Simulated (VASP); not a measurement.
# YRh (Pm-3m) in VASP: single point with PBEsol

Aim: the single point of YRh with PBEsol.

Everything below comes from runs of VASP 6.6.1. Logs are shortened: lines on timing, memory, paths and dates and some standing lists are left out, and cuts for length are marked.

## 1. The structure

Symmetry: Pm-3m, No. 221, cubic system. The conventional cell has a = 3.407 Å, b = 3.407 Å, c = 3.407 Å, α = 90.00°, β = 90.00°, γ = 90.00°. Around Y (site symmetry m-3m) lie 8 Rh at 2.95 Å. Rh (site symmetry m-3m) is surrounded by 8 Y at 2.95 Å.

## 2. Single point, PBEsol

The input, INCAR:

```
PREC = Accurate
ENCUT = 520
EDIFF = 1E-7
ISMEAR = -1
SIGMA = 0.08
LREAL = False
LASPH = True
NELM = 100
ALGO = Normal
ISIF = 2
LWAVE = False
LCHARG = True
GGA = PS
LELF = True
LVHAR = True
NBANDS = 20
```

The input, KPOINTS:

```
regular mesh
0
Gamma
  11 11 11
```

The input, POSCAR:

```
YRh
1.0
    3.4070000000      0.0000000000      0.0000000000
    0.0000000000      3.4070000000      0.0000000000
    0.0000000000      0.0000000000      3.4070000000
Y Rh
1 1
Direct
    0.5000000000      0.5000000000      0.5000000000
    0.0000000000      0.0000000000      0.0000000000
```

Potentials or basis: VASP PAW PBE potentials, release 64 (Y_sv, Rh_pv).

Started as:

```sh
> cat potpaw_PBE.64/Y_sv/POTCAR potpaw_PBE.64/Rh_pv/POTCAR > POTCAR
> mpirun -np 1 vasp_std > vasp.out
```

OUTCAR:

```text
PREC = Accurate
   ENCUT = 520
   EDIFF = 1E-7
   ISMEAR = -1
   LREAL = False
   LASPH = True
   NELM = 100
   ISIF = 2
   GGA = PS

 ion  position               nearest neighbor table
   1  0.500  0.500  0.500-   2 2.95   2 2.95   2 2.95   2 2.95   2 2.95   2 2.95   2 2.95   2 2.95

   2  0.000  0.000  0.000-   1 2.95   1 2.95   1 2.95   1 2.95   1 2.95   1 2.95   1 2.95   1 2.95

  LATTYP: Found a simple cubic cell.
 ALAT       =     3.4070000000

  Lattice vectors:

 A1 = (   3.4070000000,   0.0000000000,   0.0000000000)
 A2 = (   0.0000000000,   3.4070000000,   0.0000000000)
 A3 = (   0.0000000000,   0.0000000000,   3.4070000000)

Analysis of symmetry for initial positions (statically):
=====================================================================
 Subroutine PRICEL returns:
 Original cell was already a primitive cell.

 Routine SETGRP: Setting up the symmetry group for a
 simple cubic supercell.

 Subroutine GETGRP returns: Found 48 space group operations
 (whereof 48 operations were pure point group operations)
 out of a pool of 48 trial point group operations.

The static configuration has the point symmetry O_h .

Analysis of symmetry for dynamics (positions and initial velocities):
=====================================================================
 Subroutine PRICEL returns:
 Original cell was already a primitive cell.

 Routine SETGRP: Setting up the symmetry group for a
 simple cubic supercell.

 Subroutine GETGRP returns: Found 48 space group operations
 (whereof 48 operations were pure point group operations)
 out of a pool of 48 trial point group operations.

The dynamic configuration has the point symmetry O_h .

 Subroutine INISYM returns: Found 48 space group operations
 (whereof 48 operations are pure point group operations),
 and found     1 'primitive' translations

----------------------------------------------------------------------------------------

                                     Primitive cell

  volume of cell :      39.5473

  direct lattice vectors                    reciprocal lattice vectors
     3.407000000  0.000000000  0.000000000     0.293513355  0.000000000  0.000000000
     0.000000000  3.407000000  0.000000000     0.000000000  0.293513355  0.000000000
     0.000000000  0.000000000  3.407000000     0.000000000  0.000000000  0.293513355

  length of vectors
     3.407000000  3.407000000  3.407000000     0.293513355  0.293513355  0.293513355

  position of ions in fractional coordinates (direct lattice)
     0.500000000  0.500000000  0.500000000
     0.000000000  0.000000000  0.000000000

  ion indices of the primitive-cell ions
   primitive index   ion index
                 1           1
                 2           2

----------------------------------------------------------------------------------------

 KPOINTS: regular mesh

Automatic generation of k-mesh.
 Grid dimensions read from file:
 generate k-points for:   11   11   11

 Generating k-lattice:

  Cartesian coordinates                     Fractional coordinates (reciprocal lattice)
     0.026683032  0.000000000  0.000000000     0.090909091  0.000000000  0.000000000
     0.000000000  0.026683032  0.000000000     0.000000000  0.090909091  0.000000000
     0.000000000  0.000000000  0.026683032     0.000000000  0.000000000  0.090909091

  Length of vectors
     0.026683032  0.026683032  0.026683032

  Shift w.r.t. Gamma in fractional coordinates (k-lattice)
     0.000000000  0.000000000  0.000000000

 Subroutine IBZKPT returns following result:
 ===========================================

 Found     56 irreducible k-points:

 Following reciprocal coordinates:
            Coordinates               Weight
  0.000000  0.000000  0.000000      1.000000
  0.090909  0.000000  0.000000      6.000000
  0.181818  0.000000  0.000000      6.000000
  0.272727  0.000000  0.000000      6.000000
  0.363636  0.000000  0.000000      6.000000
  0.454545  0.000000  0.000000      6.000000
[... 16 lines left out ...]
  0.181818  0.090909  0.090909     24.000000
  0.272727  0.090909  0.090909     24.000000
 [... further k-points ...]
   k-points           NKPTS =     56   k-points in BZ     NKDIM =     56   number of bands    NBANDS=     20
   number of dos      NEDOS =    301   number of ions     NIONS =      2
   total plane-waves  NPLWV =  21952
   dimension x,y,z NGX =    28 NGY =   28 NGZ =   28
   dimension x,y,z NGXF=    56 NGYF=   56 NGZF=   56
   ions per type =               1   1
   NGX,Y,Z   is equivalent  to a cutoff of  13.66, 13.66, 13.66 a.u.
   NGXF,Y,Z  is equivalent  to a cutoff of  27.33, 27.33, 27.33 a.u.
 SYSTEM =  unknown system
   PREC   = accura    normal or accurate (medium, high low for compatibility)
   ISTART =      0    job   : 0-new  1-cont  2-samecut
   ICHARG =      2    charge: 1-file 2-atom 10-const
   ISPIN  =      1    spin polarized calculation?
   LNONCOLLINEAR =      F non collinear calculations
   LSORBIT =      F    spin-orbit coupling
   LASPH  =      T    aspherical Exc in radial PAW
   ENCUT  =  520.0 eV  38.22 Ry    6.18 a.u.   6.33  6.33  6.33*2*pi/ulx,y,z
   NELM   =    100;   NELMIN=  2; NELMDL= -5     # of ELM steps
   EDIFF  = 0.1E-06   stopping-criterion for ELM
   LREAL  =      F    real-space projection
   EDIFFG = 0.1E-05   stopping-criterion for IOM
   NSW    =      0    number of steps for IOM
   IBRION =     -1    ionic relax: 0-MD 1-quasi-New 2-CG
   NFREE  =      0    steps in history (QN), initial steepest desc. (CG)
   ISIF   =      2    stress and relaxation
   ISYM   =      2    0-nonsym 1-usesym 2-fastsym
   POTIM  = 0.5000    time-step for ionic-motion
   TEBEG  =    0.0;   TEEND  =   0.0 temperature during run
   PSTRESS=    0.0 pullay stress
   NELECT =      26.0000    total number of electrons
   NUPDOWN=      -1.0000    fix difference up-down
   EMIN   =  10.00;   EMAX   =-10.00  energy-range for DOS
   EFERMI =   0.00;   METHOD = LEGACY
   ISMEAR =    -1;   SIGMA  =   0.08  broadening in eV -4-tet -1-fermi 0-gaus
   EFERMI_NEDOS =   21; number of points for ismear=-14 and -15
   IALGO  =     38    algorithm
   IMIX   =      4    mixing-type and parameters
     AMIX     =   0.40;   BMIX     =  1.00
     AMIX_MAG =   1.60;   BMIX_MAG =  1.00
  volume/ion in A,a.u.               =      19.77       133.44
  Fermi-wavevector in a.u.,A,eV,Ry     =   1.423510  2.690044 27.570578  2.026380
  Thomas-Fermi vector in A             =   2.544100
   LORBIT       =      0    0 simple, 1 ext, 2 COOP (PROOUT), +10 PAW based schemes
   GGA     = PS    functional components
   LHFCALC =     F    Hartree Fock is set to
   AEXX    =    0.0000 exact exchange contribution
   IVDW    =     0    specifies the selected vdW correction
   LEPSILON=     F    determine dielectric tensor
   LRPA    =     F    only Hartree local field effects (RPA)
 non-spin polarized calculation
  energy-cutoff  :      520.00
  volume of cell :       39.55
 maximum number of plane-waves:      1080
 NGX is ok and might be reduce to    28
   NGX = 13   NGY = 13   NGZ = 13

 number of electron      26.0000003 magnetization

 Free energy of the ion-electron system (eV)
  ---------------------------------------------------
  ext. energy  EPLUGINS =         0.00000000
  ---------------------------------------------------
  free energy    TOTEN  =       -16.58477654 eV

  energy without entropy =      -16.57038381  energy(sigma->0) =      -16.57758018

 E-fermi :   6.5791     XC(G=0): -11.8423

 val. band max:        6.5744604302   @ k =   0.4545   0.4545   0.1818
 cond. band min:       6.6778462125   @ k =   0.4545   0.3636   0.3636
 fundamental gap:      0.1033857823
 Fermi energy:         6.5791006289

 k-point     1 :       0.0000    0.0000    0.0000
  band No.  band energies     occupation
      1     -39.2952      2.00000
      2     -39.2952      2.00000
      3     -39.2952      2.00000
      4     -35.4678      2.00000
      5     -15.2942      2.00000
      6     -15.2942      2.00000
[... 12 lines left out ...]
     19      14.5163      0.00000
     20      14.5163      0.00000

 k-point     2 :       0.0909    0.0000    0.0000
  band No.  band energies     occupation
      1     -39.2982      2.00000
      2     -39.2949      2.00000
      3     -39.2949      2.00000
      4     -35.4633      2.00000
      5     -15.3414      2.00000
      6     -15.2917      2.00000
[... 12 lines left out ...]
     19      14.0753      0.00000
     20      15.3303      0.00000

 k-point     3 :       0.1818    0.0000    0.0000
  band No.  band energies     occupation
      1     -39.3063      2.00000
      2     -39.2943      2.00000
      3     -39.2943      2.00000
      4     -35.4513      2.00000
      5     -15.4657      2.00000
      6     -15.2852      2.00000
[... 12 lines left out ...]
     19      13.2053      0.00000
     20      16.7726      0.00000

 k-point     4 :       0.2727    0.0000    0.0000
  band No.  band energies     occupation
      1     -39.3169      2.00000
      2     -39.2935      2.00000
      3     -39.2935      2.00000
      4     -35.4355      2.00000
      5     -15.6238      2.00000
      6     -15.2766      2.00000
[... 12 lines left out ...]
     19      12.7014      0.00000
     20      18.3498      0.00000

 k-point     5 :       0.3636    0.0000    0.0000
  band No.  band energies     occupation
      1     -39.3266      2.00000
      2     -39.2928      2.00000
      3     -39.2928      2.00000
      4     -35.4210      2.00000
      5     -15.7647      2.00000
      6     -15.2686      2.00000
[... 12 lines left out ...]
     19      12.9527      0.00000
     20      19.5488      0.00000
[... 353 lines left out ...]
      6     -15.7366      2.00000
[... 12 lines left out ...]
     19      13.2629      0.00000
     20      16.9637      0.00000

 k-point    22 :       0.0909    0.0909    0.0909
  band No.  band energies     occupation
      1     -39.2987      2.00000
      2     -39.2971      2.00000
      3     -39.2971      2.00000
      4     -35.4548      2.00000
      5     -15.3466      2.00000
      6     -15.3295      2.00000
[... 12 lines left out ...]
     19      15.2566      0.00000
     20      15.2566      0.00000

 k-point    23 :       0.1818    0.0909    0.0909
  band No.  band energies     occupation
      1     -39.3057      2.00000
      2     -39.2972      2.00000
      3     -39.2965      2.00000
      4     -35.4437      2.00000
      5     -15.4581      2.00000
      6     -15.3294      2.00000
[... 12 lines left out ...]
     19      14.3678      0.00000
     20      16.4674      0.00000

 k-point    24 :       0.2727    0.0909    0.0909
  band No.  band energies     occupation
      1     -39.3159      2.00000
      2     -39.2962      2.00000
      3     -39.2957      2.00000
      4     -35.4290      2.00000
      5     -15.6121      2.00000
      6     -15.3168      2.00000
[... 12 lines left out ...]
     19      13.5648      0.00000
     20      17.5110      0.00000

 [... further k-points ...]
[... 5 lines left out ...]
  --------------------------------------------------------------------------------------
  -------------------------------------------------------------------------------------
  Total       -0.6389216     -0.6389216     -0.6389216     -0.0000000     -0.0000000     -0.0000000
  in kB      -25.8846177    -25.8846177    -25.8846177     -0.0000000     -0.0000000     -0.0000000
  external PRESSURE =     -25.8846177 kB  Pullay stress =       0.0000000 kB

 VOLUME and BASIS-vectors are now :
 -----------------------------------------------------------------------------
  energy-cutoff  :      520.00
  volume of cell :       39.55
      direct lattice vectors                 reciprocal lattice vectors
     3.407000000  0.000000000  0.000000000     0.293513355  0.000000000  0.000000000
     0.000000000  3.407000000  0.000000000     0.000000000  0.293513355  0.000000000
     0.000000000  0.000000000  3.407000000     0.000000000  0.000000000  0.293513355

 POSITION                                       TOTAL-FORCE (eV/Angst)
 -----------------------------------------------------------------------------------
      1.70350      1.70350      1.70350         0.000000      0.000000      0.000000
      0.00000      0.00000      0.00000         0.000000      0.000000      0.000000
 -----------------------------------------------------------------------------------
    total drift:                                0.000000      0.000000      0.000000

  FREE ENERGIE OF THE ION-ELECTRON SYSTEM (eV)
  ---------------------------------------------------
  free  energy   TOTEN  =       -16.5847765420 eV

  energy  without entropy=      -16.5703838149  energy(sigma->0) =      -16.57758018
```

Wall time 51 s (1 thread of AMD EPYC 7R43 (Zen 3), shared host); peak memory 0.16 GiB.

What came out:

| Item | Value |
| --- | --- |
| Free energy | -16.5848 eV |
| Pressure | -2.6 GPa |
| Band gap on the k mesh | none (metal or under the smearing width) |

Caveat: the PAW data sets were made with another functional, which shifts forces and pressure a little.
